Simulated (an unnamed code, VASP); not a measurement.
# Si2Ni: VASP beside the unnamed code, part 2 of 2

One calculation is typed for both programs; each brings its own data sets. How far apart do they land? The cell is taken from a series of runs on this material, whose earlier steps may have relaxed, scaled, displaced or heated it; both programs get it as it stands.

VASP 6.6.1 and the unnamed code.

So far: The starting structure; the unnamed code: zone-centre phonons, PBEsol.

### 3. VASP: zone-centre phonons, PBEsol

Level of this step: PBEsol, no spin polarisation; plane waves and PAW (Si, Ni) (VASP).

The same cell, functional, mesh and smearing now go to VASP, with its own data sets.

Lines of VASP's logs that name or quote its potential files are left out.

INCAR

```
SYSTEM = Si2Ni
PREC = Accurate
ENCUT = 600
EDIFF = 1E-08
NELM = 120
ISMEAR = 1
SIGMA = 0.2
LREAL = .FALSE.
ALGO = Normal
GGA = PS
NBANDS = 15
LASPH = .TRUE.
LORBIT = 11
LWAVE = .FALSE.
LCHARG = .FALSE.
ISIF = 2
IBRION = 8
GGA_COMPAT = .FALSE.
KPAR = 2
```

POSCAR

```
Si2Ni
1.0
   -0.0487556025      2.6357575567      2.7787715901
    2.6357575567     -0.0487556025      2.7787715901
    2.5870019542      2.5870019542      0.0000000000
Si Ni
2 1
Direct
    0.2547774094      0.2547774094      0.2452225906
    0.7452225906      0.7452225906      0.7547774094
    0.0000000000      0.0000000000      0.0000000000
```

KPOINTS

```
Automatic mesh
0
Gamma
16 16 16
0 0 0
```

Potentials, in the order of the species: Si and Ni (PBE family, release 64).

Run with:

```
> mpirun -np 2 vasp_std
```

Numbers of over 12 decimals in the logs are rounded to 6 here.

The log of the run:

```text
[banner, memory and clock lines left out]
running    2 mpi-ranks, on    1 nodes
 distrk:  each k-point on    1 cores,    2 groups
 distr:  one band on    1 cores,    1 groups

 POSCAR found type information on POSCAR SiNi
 POSCAR found :  2 types and       3 ions
|                                                                             |
|               ----> ADVICE to this user running VASP <----                  |
|                                                                             |
|     You enforced a specific xc type in the INCAR file but a different       |
|     [... a line on the potential file left out ...]
|     I HOPE YOU KNOW WHAT YOU ARE DOING!                                     |
|                                                                             |

 LDA part: xc-table for (Slater+PW92), standard interpolation
 POSCAR, INCAR and KPOINTS ok, starting setup
 FFT: planning ... GRIDC
 FFT: planning ... GRID_SOFT
 FFT: planning ... GRID
 WAVECAR not read
 entering main loop
       N       E                     dE             d eps       ncg     rms          rms(c)
DAV:   1     0.708646455118E+02    0.70865E+02   -0.86329E+03 18694   0.138E+03
DAV:   2    -0.171684024706E+02   -0.88033E+02   -0.81175E+02 19848   0.242E+02
DAV:   3    -0.211858043564E+02   -0.40174E+01   -0.39111E+01 24428   0.558E+01
DAV:   4    -0.212550839740E+02   -0.69280E-01   -0.69197E-01 21827   0.679E+00
DAV:   5    -0.212568236897E+02   -0.17397E-02   -0.17395E-02 24997   0.116E+00    0.174E+01
DAV:   6    -0.261568185820E+02   -0.49000E+01   -0.47828E+01 20072   0.168E+02    0.257E+01
DAV:   7    -0.190955758939E+02    0.70612E+01   -0.14385E+01 23279   0.104E+02    0.406E+00
DAV:   9    -0.189495660559E+02    0.50516E-01   -0.27768E-01 23178   0.992E+00    0.674E-01
DAV:  10    -0.189471498712E+02    0.24162E-02   -0.10129E-02 26625   0.203E+00    0.304E-01
DAV:  11    -0.189469573260E+02    0.19255E-03   -0.10234E-03 28968   0.350E-01    0.557E-02
DAV:  12    -0.189469746711E+02   -0.17345E-04   -0.44222E-05 23217   0.815E-02    0.251E-02
DAV:  13    -0.189469697360E+02    0.49351E-05   -0.12819E-05 24863   0.904E-02    0.472E-03
DAV:  14    -0.189469697276E+02    0.84422E-08   -0.13185E-06 21997   0.834E-03    0.189E-03
DAV:  15    -0.189469697297E+02   -0.21441E-08   -0.13345E-07 26946   0.662E-03    0.304E-04
DAV:  16    -0.189469697429E+02   -0.13190E-07   -0.12207E-08 14833   0.191E-03    0.357E-04
DAV:  17    -0.189469697512E+02   -0.82969E-08   -0.45070E-09 12325   0.148E-03
   1 F= -.18946970E+02 E0= -.18947004E+02  d E =0.101824E-03
 Linear response reoptimize wavefunctions to high precision
DAV:   1    -0.189469697559E+02   -0.46850E-08   -0.14673E-09 14264   0.343E-04
DAV:   2    -0.189469697559E+02   -0.13642E-10   -0.13038E-10 11513   0.128E-04
 Linear response DOF=           4
 Linear response progress:
  Degree of freedom:   1/  4
       N       E                     dE             d eps       ncg     rms          rms(c)
RMM:   1    -0.201613442287E-01   -0.20161E-01    0.33736E-02156993   0.122E+00
RMM:   2    -0.177185365824E-01    0.24428E-02   -0.12160E-03 91098   0.533E-01    0.968E-02
RMM:   3    -0.178771304049E-01   -0.15859E-03   -0.42884E-04103764   0.149E-01    0.522E-02
RMM:   4    -0.180313550737E-01   -0.15422E-03   -0.62160E-05 98935   0.573E-02    0.850E-03
RMM:   5    -0.180212876843E-01    0.10067E-04   -0.40787E-06107763   0.150E-02    0.474E-03
RMM:   6    -0.180112815408E-01    0.10006E-04   -0.44719E-07109389   0.494E-03    0.737E-04
RMM:   7    -0.180152806782E-01   -0.39991E-05   -0.67349E-08107222   0.167E-03    0.492E-04
RMM:   8    -0.180147310160E-01    0.54966E-06    0.11204E-08103525   0.749E-04    0.318E-04
RMM:   9    -0.180138374160E-01    0.89360E-06   -0.90671E-09106223   0.372E-04    0.690E-05
RMM:  10    -0.180138794597E-01   -0.42044E-07   -0.29473E-09111669   0.106E-04    0.143E-05
RMM:  11    -0.180137853583E-01    0.94101E-07   -0.11716E-09111753   0.435E-05    0.604E-06
RMM:  12    -0.180137899376E-01   -0.45793E-08   -0.16771E-09113276   0.190E-05    0.190E-06
 first order change of Fermi-energy   0.56117E-05
 force on displaced ion       1 direction 1 :  -9.288  -0.615  -0.001
 Linear response progress:
  Degree of freedom:   2/  4
       N       E                     dE             d eps       ncg     rms          rms(c)
RMM:   1    -0.202674603271E-01   -0.20267E-01    0.24733E-02 45426   0.123E+00
RMM:   2    -0.175775082665E-01    0.26900E-02   -0.11676E-03 28048   0.533E-01    0.893E-02
RMM:   3    -0.177423644490E-01   -0.16486E-03   -0.44446E-04 31372   0.151E-01    0.498E-02
RMM:   4    -0.178881542262E-01   -0.14579E-03   -0.59848E-05 27098   0.715E-02    0.191E-02
RMM:   5    -0.178866350593E-01    0.15192E-05   -0.11313E-05 27500   0.427E-02    0.699E-03
RMM:   6    -0.178749890242E-01    0.11646E-04   -0.19194E-06 32591   0.114E-02    0.377E-03
RMM:   7    -0.178613625107E-01    0.13627E-04   -0.55767E-07 32475   0.504E-03    0.657E-04
RMM:   8    -0.178660301140E-01   -0.46676E-05   -0.51163E-08 31178   0.188E-03    0.326E-04
RMM:   9    -0.178658096388E-01    0.22048E-06   -0.66601E-09 33845   0.474E-04    0.688E-05
RMM:  10    -0.178657014540E-01    0.10818E-06    0.10603E-10 33629   0.132E-04    0.149E-05
RMM:  11    -0.178657253265E-01   -0.23873E-07    0.19487E-10 33910   0.443E-05    0.679E-06
RMM:  12    -0.178657245935E-01    0.73302E-09   -0.11118E-10 33997   0.183E-05    0.180E-06
 first order change of Fermi-energy  -0.20972E-02
 force on displaced ion       1 direction 3 :  -0.000  -0.000  -7.706
 Linear response progress:
  Degree of freedom:   3/  4
       N       E                     dE             d eps       ncg     rms          rms(c)
RMM:   1    -0.191747609661E+00   -0.19175E+00   -0.10888E-01 51648   0.255E+00
RMM:   2    -0.187987568705E+00    0.37600E-02   -0.24250E-03 46856   0.619E-01    0.206E-01
RMM:   3    -0.187809052701E+00    0.17852E-03   -0.32525E-04 52055   0.138E-01    0.122E-01
RMM:   4    -0.188439802423E+00   -0.63075E-03   -0.38207E-04 55282   0.138E-01    0.763E-03
RMM:   5    -0.188395416352E+00    0.44386E-04   -0.64566E-06 57197   0.254E-02    0.445E-03
RMM:   6    -0.188382384550E+00    0.13032E-04   -0.60247E-07 54325   0.755E-03    0.277E-03
RMM:   7    -0.188375186885E+00    0.71977E-05   -0.14228E-07 49510   0.513E-03    0.618E-04
RMM:   8    -0.188368635067E+00    0.65518E-05   -0.31212E-08 59027   0.141E-03    0.254E-04
RMM:   9    -0.188366108169E+00    0.25269E-05   -0.36641E-09 54329   0.500E-04    0.109E-04
RMM:  10    -0.188365892270E+00    0.21590E-06   -0.65114E-10 54564   0.242E-04    0.193E-05
RMM:  11    -0.188365802003E+00    0.90268E-07   -0.71854E-10 60404   0.889E-05    0.769E-06
RMM:  12    -0.188365787319E+00    0.14684E-07   -0.51147E-10 60293   0.366E-05    0.435E-06
RMM:  13    -0.188365759554E+00    0.27765E-07   -0.13189E-09 61105   0.221E-05    0.857E-07
RMM:  14    -0.188365764190E+00   -0.46365E-08   -0.44935E-10 58917   0.172E-05    0.473E-07
 first order change of Fermi-energy   0.18791E-03
 force on displaced ion       3 direction 1 : -10.525  -0.910   0.000
 Linear response progress:
  Degree of freedom:   4/  4
       N       E                     dE             d eps       ncg     rms          rms(c)
RMM:   1    -0.192777966914E+00   -0.19278E+00   -0.11296E-01 29315   0.256E+00
RMM:   2    -0.188251744006E+00    0.45262E-02   -0.25392E-03 26457   0.631E-01    0.207E-01
RMM:   3    -0.188061277908E+00    0.19047E-03   -0.34265E-04 29446   0.140E-01    0.122E-01
RMM:   4    -0.188646994340E+00   -0.58572E-03   -0.38042E-04 31241   0.136E-01    0.795E-03
RMM:   5    -0.188609479591E+00    0.37515E-04   -0.69317E-06 31977   0.259E-02    0.481E-03
RMM:   6    -0.188605021148E+00    0.44584E-05   -0.68056E-07 28622   0.951E-03    0.381E-03
RMM:   7    -0.188596465296E+00    0.85559E-05   -0.29390E-07 30373   0.611E-03    0.748E-04
RMM:   8    -0.188589203420E+00    0.72619E-05   -0.37640E-08 33154   0.142E-03    0.271E-04
RMM:   9    -0.188587223090E+00    0.19803E-05   -0.26794E-09 31977   0.378E-04    0.548E-05
RMM:  10    -0.188586573867E+00    0.64922E-06   -0.17154E-09 33811   0.105E-04    0.198E-05
RMM:  11    -0.188586471033E+00    0.10283E-06   -0.17086E-09 34139   0.437E-05    0.624E-06
RMM:  12    -0.188586401206E+00    0.69827E-07   -0.18193E-09 34133   0.238E-05    0.140E-06
RMM:  13    -0.188586412819E+00   -0.11613E-07   -0.17141E-09 33441   0.181E-05    0.639E-07
RMM:  14    -0.188586406903E+00    0.59162E-08   -0.14040E-09 26880   0.159E-05    0.139E-07
 first order change of Fermi-energy  -0.38885E-03
 force on displaced ion       3 direction 3 :   0.000   0.000 -11.153
 Linear response finished
```

Hardware: 2 MPI ranks of AMD EPYC 7R43 (Zen 3), shared host.

Parts of OUTCAR (step 3):

```text
ion  position               nearest neighbor table
   1  0.255  0.255  0.245-   3 2.31   3 2.31   3 2.34   3 2.34   2 2.64   2 2.64   2 2.64   2 2.64
                             2 2.73   2 2.83
   2  0.745  0.745  0.755-   3 2.31   3 2.31   3 2.34   3 2.34   1 2.64   1 2.64   1 2.64   1 2.64
                             1 2.73   1 2.83
   3  0.000  0.000  0.000-   2 2.31   1 2.31   2 2.31   1 2.31   2 2.34   2 2.34   1 2.34   1 2.34

  LATTYP: Found a body centered orthorhombic cell.
 ALAT       =     3.6585732495
 B/A-ratio  =     1.0376927450
 C/A-ratio  =     1.5190465794

 Subroutine GETGRP returns: Found  8 space group operations
 (whereof  8 operations were pure point group operations)

The static configuration has the point symmetry D_2h.

 Found    621 irreducible k-points:

   k-points           NKPTS =    621   k-points in BZ     NKDIM =    621   number of bands    NBANDS=     15

   dimension x,y,z NGX =    32 NGY =   32 NGZ =   30
   dimension x,y,z NGXF=    64 NGYF=   64 NGZF=   60

   ENCUT  =  600.0 eV  44.10 Ry    6.64 a.u.   7.65  7.65  7.31*2*pi/ulx,y,z

   NELECT =      18.0000    total number of electrons

 k-points in reciprocal lattice and weights: Automatic mesh
   0.00000000  0.00000000  0.00000000       0.000
   0.06250000  0.00000000  0.00000000       0.001
   0.12500000  0.00000000  0.00000000       0.001
   0.18750000  0.00000000  0.00000000       0.001
   0.25000000  0.00000000  0.00000000       0.001
   0.31250000  0.00000000  0.00000000       0.001
   0.37500000  0.00000000  0.00000000       0.001
   0.43750000  0.00000000  0.00000000       0.001
   0.50000000  0.00000000  0.00000000       0.000
[...]
0.25000000  0.25000000  0.50000000       0.000
  -0.25000000  0.25000000  0.50000000       0.000

 average (electrostatic) potential at core
       1 -79.3117       2 -79.3117       3 -81.8840

  Total        0.9060420      0.9060420      0.0404044      0.8860611      0.0000000      0.0000000
  in kB       37.6109042     37.6109042      1.6772364     36.7814709      0.0000000      0.0000000
  external PRESSURE =      25.6330149 kB  Pullay stress =       0.0000000 kB

  energy-cutoff  :      600.00
  volume of cell :       38.60
      direct lattice vectors                 reciprocal lattice vectors
    -0.048755603  2.635757557  2.778771590    -0.186253511  0.186253511  0.179935624
     2.635757557 -0.048755603  2.778771590     0.186253511 -0.186253511  0.179935624
     2.587001954  2.587001954  0.000000000     0.193273917  0.193273917 -0.179935624

 POSITION                                       TOTAL-FORCE (eV/Angst)
 -----------------------------------------------------------------------------------
      1.29350      1.29350      1.41594         0.000000      0.000000      0.003062
      3.88050      3.88050      4.14161         0.000000      0.000000     -0.003062
      0.00000      0.00000      0.00000        -0.000000      0.000000      0.000000
 -----------------------------------------------------------------------------------
    total drift:                               -0.000000      0.000000      0.000000

 Eigenvectors and eigenvalues of the dynamical matrix
 ----------------------------------------------------

   1 f  =   11.074915 THz    69.585740 2PiTHz  369.419385 cm-1    45.802146 meV
             X         Y         Z           dx          dy          dz
      1.293501  1.293501  1.415936     0.500000    0.500000   -0.000000
      3.880503  3.880503  4.141607    -0.500000   -0.500000    0.000000
      0.000000  0.000000  0.000000     0.000000   -0.000000    0.000000

   2 f  =   10.444536 THz    65.624953 2PiTHz  348.392211 cm-1    43.195109 meV
             X         Y         Z           dx          dy          dz
      1.293501  1.293501  1.415936    -0.500000    0.500000   -0.000000
      3.880503  3.880503  4.141607     0.500000   -0.500000    0.000000
      0.000000  0.000000  0.000000     0.000000    0.000000    0.000000

   3 f  =    9.865569 THz    61.987200 2PiTHz  329.079970 cm-1    40.800698 meV
             X         Y         Z           dx          dy          dz
      1.293501  1.293501  1.415936    -0.357339   -0.357339   -0.000000
      3.880503  3.880503  4.141607    -0.357339   -0.357339   -0.000000
      0.000000  0.000000  0.000000     0.494588    0.494588    0.000000

   4 f  =    9.746482 THz    61.238953 2PiTHz  325.107649 cm-1    40.308193 meV
             X         Y         Z           dx          dy          dz
      1.293501  1.293501  1.415936    -0.000000   -0.000000    0.505518
      3.880503  3.880503  4.141607    -0.000000   -0.000000    0.505518
      0.000000  0.000000  0.000000     0.000000    0.000000   -0.699216

   5 f  =    9.250430 THz    58.122163 2PiTHz  308.561117 cm-1    38.256685 meV
             X         Y         Z           dx          dy          dz
      1.293501  1.293501  1.415936     0.000000   -0.000000   -0.707107
      3.880503  3.880503  4.141607    -0.000000    0.000000    0.707107
      0.000000  0.000000  0.000000     0.000000   -0.000000    0.000000

   6 f  =    9.049704 THz    56.860969 2PiTHz  301.865644 cm-1    37.426553 meV
             X         Y         Z           dx          dy          dz
      1.293501  1.293501  1.415936    -0.357450    0.357450    0.000000
      3.880503  3.880503  4.141607    -0.357450    0.357450   -0.000000
      0.000000  0.000000  0.000000     0.494427   -0.494427    0.000000

   7 f/i=    0.001026 THz     0.006444 2PiTHz    0.034210 cm-1     0.004241 meV
             X         Y         Z           dx          dy          dz
      1.293501  1.293501  1.415936    -0.349613    0.349613   -0.000000
      3.880503  3.880503  4.141607    -0.349613    0.349613   -0.000000
      0.000000  0.000000  0.000000    -0.505511    0.505511   -0.000000

   8 f/i=    0.001238 THz     0.007777 2PiTHz    0.041288 cm-1     0.005119 meV
             X         Y         Z           dx          dy          dz
      1.293501  1.293501  1.415936    -0.000000    0.000000    0.494420
      3.880503  3.880503  4.141607    -0.000000    0.000000    0.494420
      0.000000  0.000000  0.000000    -0.000000    0.000000    0.714910

   9 f/i=    0.002020 THz     0.012693 2PiTHz    0.067385 cm-1     0.008355 meV
             X         Y         Z           dx          dy          dz
      1.293501  1.293501  1.415936     0.349727    0.349727    0.000000
      3.880503  3.880503  4.141607     0.349727    0.349727    0.000000
      0.000000  0.000000  0.000000     0.505354    0.505354    0.000000

 ELASTIC MODULI CONTR FROM IONIC RELAXATION (kBar)
 Direction    XX          YY          ZZ          XY          YZ          ZX
 --------------------------------------------------------------------------------
 XX          -1.1959     -1.1959     -0.4098    -22.8755      0.0000     -0.0000
 YY          -1.1959     -1.1959     -0.4098    -22.8755      0.0000     -0.0000
 ZZ          -0.4098     -0.4098     -0.1404     -7.8382      0.0000     -0.0000
 XY         -22.8755    -22.8755     -7.8382   -437.5564      0.0000     -0.0000
 YZ           0.0000      0.0000      0.0000      0.0000   -398.0390     -1.4535
 ZX          -0.0000     -0.0000     -0.0000     -0.0000     -1.4535   -389.0416
 --------------------------------------------------------------------------------
```

### 4. Comparison

Known differences besides the potentials themselves: the data sets hold 26 valence electrons in the unnamed code (on its PAW soft_1 files) and 18 in VASP; the cutoff is 420 eV in the unnamed code and 600 eV in VASP; the unnamed code makes its cores anew for this functional, VASP keeps those of its PBE data sets. Total energies have different zeros and are not compared.

Both answers:

| quantity | unnamed code | VASP | difference |
| --- | --- | --- | --- |
| optical mode 1 (cm⁻¹) | 301.0 | 301.9 | -0.30 % |
| optical mode 2 (cm⁻¹) | 309.5 | 308.6 | +0.31 % |
| optical mode 3 (cm⁻¹) | 324.1 | 325.1 | -0.32 % |
| optical mode 4 (cm⁻¹) | 328.4 | 329.1 | -0.20 % |
| optical mode 5 (cm⁻¹) | 348.4 | 348.4 | +0.00 % |
| optical mode 6 (cm⁻¹) | 369.7 | 369.4 | +0.08 % |

Modes are paired by rising frequency, not by their patterns, so a pair may set unlike modes beside each other; they are those without the splitting of longitudinal modes.

### 5. Results

| Item | Value |
| --- | --- |
| r.m.s. difference of the optical zone-centre modes, each program's sorted by frequency (zone-centre phonons, PBEsol) | 0.75 cm⁻¹ |

What this shows: The r.m.s. difference of the optical zone-centre modes, each program's sorted by frequency is 0.75 cm⁻¹ (zone-centre phonons, PBEsol). The data sets hold unlike numbers of valence electrons (26 in the unnamed code and 18 in VASP), so part of the differences may come from the potentials. How closely two codes agree says nothing of how well the functional describes the real material.

[Lines on the potential files, build, host, timing and source positions are cut from VASP's logs without a mark.]

[Logs are printed without paths, hosts, clocks, repeated set-up lines and the standing remarks that a program may print on its own settings, such as how far it seeks lower states.]

[Hosts, paths, dates, database ids (printed as entryN), source tags and the programs' standing remarks are cut or masked in the printed files.]

[VASP runs that did not converge can be left out without a line of their own.]
